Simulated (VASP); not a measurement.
# MnH2O2 (Pyrochroite) (P-3m1) in VASP: notebook

Runs on MnH2O2 (Pyrochroite). Level: PBEsol. Tasks: single point.

Everything below comes from runs of VASP 6.6.1. Logs are shortened: lines on timing, memory, paths and dates and some standing lists are left out, and cuts for length are marked.

## Step 1: The cell of the first run

The structure is trigonal, space group P-3m1 (No. 164). The conventional cell has a = 3.250 Å, b = 3.250 Å, c = 4.480 Å, α = 90.00°, β = 90.00°, γ = 120.00°. Mn (site symmetry -3m) has 6 O at 2.13 Å and 6 H at 2.74 Å within 2.8 Å. H (site symmetry 3m) has 1 O at 0.99 Å within 1.3 Å. O (site symmetry 3m) has 1 H at 0.99 Å within 1.3 Å.

## Step 2: Single point, PBEsol, collinear spin, ferromagnetic start

File INCAR:

```
  PREC = Accurate
  ENCUT = 520
  EDIFF = 1E-7
  ISMEAR = -1
  SIGMA = 0.1
  LREAL = F
  LASPH = T
  NELM = 150
  ALGO = Normal
  ISIF = 2
  LWAVE = F
  LCHARG = T
  ISPIN = 2
  MAGMOM = 4 0 0 0 0
  LORBIT = 11
  LMAXMIX = 4
  GGA = PS
  LELF = T
  LVHAR = T
  NBANDS = 26
```

File KPOINTS:

```
Automatic mesh
0
Gamma
  3 3 2
```

File POSCAR:

```
MnH2O2
1.0
    3.2500000000      0.0000000000      0.0000000000
   -1.6250000000      2.8145830000      0.0000000000
    0.0000000000      0.0000000000      4.4800000000
Mn H O
1 2 2
Direct
    0.0000000000      0.0000000000      0.0000000000
    0.3333333333      0.6666666667      0.4460000000
    0.6666666667      0.3333333333      0.5540000000
    0.3333333333      0.6666666667      0.2260000000
    0.6666666667      0.3333333333      0.7740000000
```

Potentials or basis: VASP PAW PBE potentials, release 64 (Mn_pv, H, O).

Launch:

```
$ cat potpaw_PBE.64/Mn_pv/POTCAR potpaw_PBE.64/H/POTCAR potpaw_PBE.64/O/POTCAR > POTCAR
$ mpirun -np 1 vasp_std > vasp.out
```

OUTCAR:

```text
PREC = Accurate
   ENCUT = 520
   EDIFF = 1E-7
   ISMEAR = -1
   LREAL = F
   LASPH = T
   NELM = 150
   ISIF = 2
   ISPIN = 2
   LORBIT = 11
   GGA = PS

 ion  position               nearest neighbor table
   1  0.000  0.000  0.000-   4 2.13   5 2.13   5 2.13   4 2.13   5 2.13   4 2.13
   2  0.333  0.667  0.446-   4 0.99
   3  0.667  0.333  0.554-   5 0.99
   4  0.333  0.667  0.226-   2 0.99   1 2.13   1 2.13   1 2.13
   5  0.667  0.333  0.774-   3 0.99   1 2.13   1 2.13   1 2.13

  LATTYP: Found a hexagonal cell.
 ALAT       =     3.2500000000
 C/A-ratio  =     1.3784615385

  Lattice vectors:

 A1 = (   3.2500000000,   0.0000000000,   0.0000000000)
 A2 = (  -1.6250000000,   2.8145830000,   0.0000000000)
 A3 = (   0.0000000000,   0.0000000000,   4.4800000000)

Analysis of symmetry for initial positions (statically):
=====================================================================
 Subroutine PRICEL returns:
 Original cell was already a primitive cell.

 Routine SETGRP: Setting up the symmetry group for a
 hexagonal supercell.

 Subroutine GETGRP returns: Found 12 space group operations
 (whereof 12 operations were pure point group operations)
 out of a pool of 24 trial point group operations.

The static configuration has the point symmetry D_3d.

Analysis of symmetry for dynamics (positions and initial velocities):
=====================================================================
 Subroutine PRICEL returns:
 Original cell was already a primitive cell.

 Routine SETGRP: Setting up the symmetry group for a
 hexagonal supercell.

 Subroutine GETGRP returns: Found 12 space group operations
 (whereof 12 operations were pure point group operations)
 out of a pool of 24 trial point group operations.

The dynamic configuration has the point symmetry D_3d.

Analysis of structural, dynamic, and magnetic symmetry:
=====================================================================
 Subroutine PRICEL returns:
 Original cell was already a primitive cell.

 Routine SETGRP: Setting up the symmetry group for a
 hexagonal supercell.

 Subroutine GETGRP returns: Found 12 space group operations
 (whereof 12 operations were pure point group operations)
 out of a pool of 24 trial point group operations.

The overall configuration has the point symmetry D_3d.

 Subroutine INISYM returns: Found 12 space group operations
 (whereof 12 operations are pure point group operations),
 and found     1 'primitive' translations

----------------------------------------------------------------------------------------

                                     Primitive cell

  volume of cell :      40.9803

  direct lattice vectors                    reciprocal lattice vectors
     3.250000000  0.000000000  0.000000000     0.307692308  0.177646209  0.000000000
    -1.625000000  2.814583000  0.000000000     0.000000000  0.355292418  0.000000000
     0.000000000  0.000000000  4.480000000     0.000000000  0.000000000  0.223214286

  length of vectors
     3.250000000  3.250000379  4.480000000     0.355292460  0.355292418  0.223214286

  position of ions in fractional coordinates (direct lattice)
     0.000000000  0.000000000  0.000000000
     0.333333333  0.666666667  0.446000000
     0.666666667  0.333333333  0.554000000
     0.333333333  0.666666667  0.226000000
     0.666666667  0.333333333  0.774000000

  ion indices of the primitive-cell ions
   primitive index   ion index
                 1           1
                 2           2
                 3           3
                 4           4
                 5           5

----------------------------------------------------------------------------------------

 KPOINTS: Automatic mesh

Automatic generation of k-mesh.
 Grid dimensions read from file:
 generate k-points for:    3    3    2

 Generating k-lattice:

  Cartesian coordinates                     Fractional coordinates (reciprocal lattice)
     0.102564103  0.059215403  0.000000000     0.333333333  0.000000000  0.000000000
     0.000000000  0.118430806  0.000000000     0.000000000  0.333333333  0.000000000
     0.000000000  0.000000000  0.111607143     0.000000000  0.000000000  0.500000000

  Length of vectors
     0.118430820  0.118430806  0.111607143

  Shift w.r.t. Gamma in fractional coordinates (k-lattice)
     0.000000000  0.000000000  0.000000000

 Subroutine IBZKPT returns following result:
 ===========================================

 Found      6 irreducible k-points:

 Following reciprocal coordinates:
            Coordinates               Weight
  0.000000  0.000000  0.000000      1.000000
  0.333333  0.000000  0.000000      6.000000
  0.333333  0.333333  0.000000      2.000000
  0.000000  0.000000  0.500000      1.000000
  0.333333  0.000000  0.500000      6.000000
  0.333333  0.333333  0.500000      2.000000
   k-points           NKPTS =      6   k-points in BZ     NKDIM =      6   number of bands    NBANDS=     26
   number of dos      NEDOS =    301   number of ions     NIONS =      5
   total plane-waves  NPLWV =  20736
   dimension x,y,z NGX =    24 NGY =   24 NGZ =   36
   dimension x,y,z NGXF=    48 NGYF=   48 NGZF=   72
   ions per type =               1   2   2
   NGX,Y,Z   is equivalent  to a cutoff of  12.28, 12.28, 13.36 a.u.
   NGXF,Y,Z  is equivalent  to a cutoff of  24.55, 24.55, 26.72 a.u.
 SYSTEM =  unknown system
   PREC   = accura    normal or accurate (medium, high low for compatibility)
   ISTART =      0    job   : 0-new  1-cont  2-samecut
   ICHARG =      2    charge: 1-file 2-atom 10-const
   ISPIN  =      2    spin polarized calculation?
   LNONCOLLINEAR =      F non collinear calculations
   LSORBIT =      F    spin-orbit coupling
   LASPH  =      T    aspherical Exc in radial PAW
   ENCUT  =  520.0 eV  38.22 Ry    6.18 a.u.   6.04  6.04  8.33*2*pi/ulx,y,z
   NELM   =    150;   NELMIN=  2; NELMDL= -5     # of ELM steps
   EDIFF  = 0.1E-06   stopping-criterion for ELM
   LREAL  =      F    real-space projection
   EDIFFG = 0.1E-05   stopping-criterion for IOM
   NSW    =      0    number of steps for IOM
   IBRION =     -1    ionic relax: 0-MD 1-quasi-New 2-CG
   NFREE  =      0    steps in history (QN), initial steepest desc. (CG)
   ISIF   =      2    stress and relaxation
   ISYM   =      2    0-nonsym 1-usesym 2-fastsym
   POTIM  = 0.5000    time-step for ionic-motion
   TEBEG  =    0.0;   TEEND  =   0.0 temperature during run
   PSTRESS=    0.0 pullay stress
   NELECT =      27.0000    total number of electrons
   NUPDOWN=      -1.0000    fix difference up-down
   EMIN   =  10.00;   EMAX   =-10.00  energy-range for DOS
   EFERMI =   0.00;   METHOD = LEGACY
   ISMEAR =    -1;   SIGMA  =   0.10  broadening in eV -4-tet -1-fermi 0-gaus
   EFERMI_NEDOS =   21; number of points for ismear=-14 and -15
   IALGO  =     38    algorithm
   IMIX   =      4    mixing-type and parameters
     AMIX     =   0.40;   BMIX     =  1.00
     AMIX_MAG =   1.60;   BMIX_MAG =  1.00
  volume/ion in A,a.u.               =       8.20        55.31
  Fermi-wavevector in a.u.,A,eV,Ry     =   1.424528  2.691967 27.610025  2.029280
  Thomas-Fermi vector in A             =   2.545009
   LORBIT       =     11    0 simple, 1 ext, 2 COOP (PROOUT), +10 PAW based schemes
   GGA     = PS    functional components
   LHFCALC =     F    Hartree Fock is set to
   AEXX    =    0.0000 exact exchange contribution
   IVDW    =     0    specifies the selected vdW correction
   LEPSILON=     F    determine dielectric tensor
   LRPA    =     F    only Hartree local field effects (RPA)
 spin polarized calculation
  energy-cutoff  :      520.00
  volume of cell :       40.98
 maximum number of plane-waves:      1122
   NGX = 13   NGY = 13   NGZ = 17

 number of electron      27.0000032 magnetization       4.9989331

 Free energy of the ion-electron system (eV)
  ---------------------------------------------------
  ext. energy  EPLUGINS =         0.00000000
  ---------------------------------------------------
  free energy    TOTEN  =       -32.06420718 eV

  energy without entropy =      -32.04840508  energy(sigma->0) =      -32.05630613

 E-fermi :   5.2486     XC(G=0): -10.7667

 val. band max:        5.2274665026   @ k =   0.0000   0.0000   0.0000
 cond. band min:       5.7400542612   @ k =   0.0000   0.0000   0.0000
 fundamental gap:      0.5125877586
 Fermi energy:         5.2486388332

 spin component 1

 k-point     1 :       0.0000    0.0000    0.0000
  band No.  band energies     occupation
      1     -45.0797      1.00000
      2     -44.9801      1.00000
      3     -44.9801      1.00000
      4     -16.8853      1.00000
      5     -15.4265      1.00000
      6      -5.6239      1.00000
[... 157 lines left out ...]
     24      21.0706      0.00000
     25      21.0706      0.00000
 Fermi energy:         5.2486388332

 spin component 2

 k-point     1 :       0.0000    0.0000    0.0000
  band No.  band energies     occupation
      1     -40.3206      1.00000
      2     -40.2096      1.00000
      3     -40.2096      1.00000
      4     -16.6445      1.00000
      5     -15.2114      1.00000
      6      -5.2339      1.00000
[... 157 lines left out ...]
     24      21.8393      0.00000
     25      22.1058      0.00000
 [bands above 25 left out]

------------------------ aborting loop because EDIFF is reached ----------------------------------------

  FORCE on cell =-STRESS in cart. coord.  units (eV):
  Direction    XX          YY          ZZ          XY          YZ          ZX
  --------------------------------------------------------------------------------------
  -------------------------------------------------------------------------------------
  Total        1.9410410      1.9410416      1.3245909      0.0000000      0.0000000     -0.0000000
  in kB       75.8874302     75.8874538     51.7865411      0.0000000      0.0000000     -0.0000000
  external PRESSURE =      67.8538084 kB  Pullay stress =       0.0000000 kB

 VOLUME and BASIS-vectors are now :
 -----------------------------------------------------------------------------
  energy-cutoff  :      520.00
  volume of cell :       40.98
      direct lattice vectors                 reciprocal lattice vectors
     3.250000000  0.000000000  0.000000000     0.307692308  0.177646209  0.000000000
    -1.625000000  2.814583000  0.000000000     0.000000000  0.355292418  0.000000000
     0.000000000  0.000000000  4.480000000     0.000000000  0.000000000  0.223214286

 POSITION                                       TOTAL-FORCE (eV/Angst)
 -----------------------------------------------------------------------------------
      0.00000      0.00000      0.00000         0.000000      0.000000      0.000000
     -0.00000      1.87639      1.99808         0.000000      0.000000     -0.089597
      1.62500      0.93819      2.48192         0.000000     -0.000000      0.089597
     -0.00000      1.87639      1.01248        -0.000000      0.000000      0.744557
      1.62500      0.93819      3.46752         0.000000     -0.000000     -0.744557
 -----------------------------------------------------------------------------------
    total drift:                               -0.000000      0.000000      0.000000

  FREE ENERGIE OF THE ION-ELECTRON SYSTEM (eV)
  ---------------------------------------------------
  free  energy   TOTEN  =       -32.0642071786 eV

  energy  without entropy=      -32.0484050850  energy(sigma->0) =      -32.05630613

 total charge

# of ion       s       p       d       tot
------------------------------------------
    1        0.217   6.208   4.967  11.393
    2        0.598   0.119   0.000   0.718
    3        0.598   0.119   0.000   0.718
    4        1.555   3.553   0.000   5.108
    5        1.555   3.553   0.000   5.108
--------------------------------------------------
tot          4.524  13.553   4.967  23.044

 magnetization (x)

# of ion       s       p       d       tot
------------------------------------------
    1        0.030   0.025   4.404   4.459
    2        0.007   0.003   0.000   0.010
    3        0.007   0.003   0.000   0.010
    4        0.020   0.079   0.000   0.099
    5        0.020   0.079   0.000   0.099
--------------------------------------------------
tot          0.084   0.189   4.404   4.677
```

It took 17 s on 1 thread of Intel Xeon Platinum 8375C at 2.90GHz (Ice Lake), shared host; peak memory 0.17 GiB.

What came out:

```yaml
Free_energy: -32.0642 eV
Pressure: 6.8 GPa
Largest_force: 0.745 eV/Å
Net_moment: 5.00 μB per cell
Site_moments: Mn +4.46; H +0.01; O +0.10 μB
Valence_electrons_inside_the_program's_atomic_spheres: Mn 11.39; H 0.72; O 5.11
```

Forces in eV/Å, atoms in the order of the input:
```
Mn   0.000  0.000  0.000
H    0.000  0.000 -0.090
H    0.000  0.000  0.090
O    0.000  0.000  0.745
O    0.000  0.000 -0.745
```

Stress tensor (GPa, compression positive):
```
7.59 0.00 0.00
0.00 7.59 0.00
0.00 0.00 5.18
```

Levels at points of the mesh, in eV from the Fermi level:
Spin up:
```
           k point  band 14  band 15  band 16  band 17  band 18  band 19
(0.00, 0.00, 0.00)    -2.64    -0.35    -0.35    -0.02     3.55     8.85
(0.00, 0.00, 0.50)    -2.71    -0.17    -0.17     1.92     4.01     8.13
```
Spin down:
| k point | band 9 | band 10 | band 11 | band 12 | band 13 | band 14 |
| --- | --- | --- | --- | --- | --- | --- |
| (0.00, 0.00, 0.00) | -5.50 | -3.88 | -3.88 | 0.49 | 1.46 | 1.46 |
| (0.00, 0.00, 0.50) | -5.34 | -4.11 | -4.11 | 1.28 | 1.40 | 1.40 |

Caveat: the k points lie up to 0.74 Å⁻¹ apart; the PAW data sets were made with another functional, which shifts forces and pressure a little; a cell with one magnetic atom can't hold antiferromagnetic order, which such compounds often take.

## Step 3: Single point, PBEsol, collinear spin, ferromagnetic start

File INCAR:

```
SYSTEM = MnH2O2
ALGO     = Normal         ! electronic algorithm
EDIFF    = 1E-7           ! SCF threshold, eV
ENCUT    = 520            ! plane-wave cutoff, eV
GGA      = PS             ! functional
ISIF     = 2              ! what is computed and relaxed
ISMEAR   = -1             ! smearing method
ISPIN    = 2              ! spin polarisation
LASPH    = .TRUE.         ! aspherical terms in the spheres
LCHARG   = .FALSE.        ! write CHGCAR
LMAXMIX  = 4              ! l up to which the mixer works
LORBIT   = 11             ! projections on sites
LREAL    = .FALSE.        ! projectors in reciprocal space
LWAVE    = .FALSE.        ! write WAVECAR
MAGMOM   = 4 0 0 0 0      ! initial moments
NBANDS   = 26             ! bands
NELM     = 150            ! most SCF steps
PREC     = Accurate       ! precision mode
SIGMA    = 0.1            ! smearing width, eV
```

File KPOINTS:

```
k-points
0
G
  4 4 3
  0 0 0
```

POSCAR is that of step 2.

Potentials or basis: VASP PAW PBE potentials, release 64 (Mn_pv, H, O).

Launch:

```
$ cat potpaw_PBE.64/Mn_pv/POTCAR potpaw_PBE.64/H/POTCAR potpaw_PBE.64/O/POTCAR > POTCAR
$ mpirun -np 1 vasp_std > vasp.out
```

It took 19 s on 1 thread of Intel Xeon Platinum 8375C at 2.90GHz (Ice Lake), shared host; peak memory 0.17 GiB.

It converged, with:

| Property | Result |
| --- | --- |
| Free energy | -32.0956 eV |
| Pressure | 6.6 GPa |
| Largest force | 0.786 eV/Å |
| Band gap on the k mesh | 0.18 eV, indirect (least direct gap 0.31 eV) |
| Net moment | 5.00 μB per cell |
| Site moments | Mn +4.46; H +0.01; O +0.10 μB |
| Valence electrons inside the program's atomic spheres | Mn 11.40; H 0.72; O 5.11 |

Forces in eV/Å, atoms in the order of the input:
```
Mn   0.000  0.000  0.000
H    0.000  0.000 -0.101
H    0.000  0.000  0.101
O    0.000  0.000  0.786
O    0.000  0.000 -0.786
```

Stress tensor (GPa, compression positive):
```
7.33 0.00 0.00
0.00 7.33 0.00
0.00 0.00 5.18
```

Levels at points of the mesh, in eV from the valence-band top:
Spin up:
```
           k point  band 12  band 13  band 14  band 15  band 16  band 17  band 18  band 19  band 20  band 21
(0.00, 0.00, 0.00)    -2.56    -2.56    -2.41    -0.14    -0.14     0.18     3.74     9.04    12.32    12.32
(0.50, 0.00, 0.00)    -2.89    -2.13    -2.13    -0.95    -0.08     4.27     5.90     6.71     9.67    10.07
```
Spin down:
```csv
k point,band 7,band 8,band 9,band 10,band 11,band 12,band 13,band 14,band 15,band 16
"(0.00, 0.00, 0.00)",-6.66,-5.31,-5.31,-3.69,-3.69,0.68,1.69,1.69,1.92,3.39
"(0.50, 0.00, 0.00)",-8.12,-6.87,-5.44,-5.01,-4.58,0.82,1.97,2.32,3.12,3.52
```

Caveat: the k points lie up to 0.56 Å⁻¹ apart; the PAW data sets were made with another functional, which shifts forces and pressure a little; a cell with one magnetic atom can't hold antiferromagnetic order, which such compounds often take. A k mesh can miss the band edges.
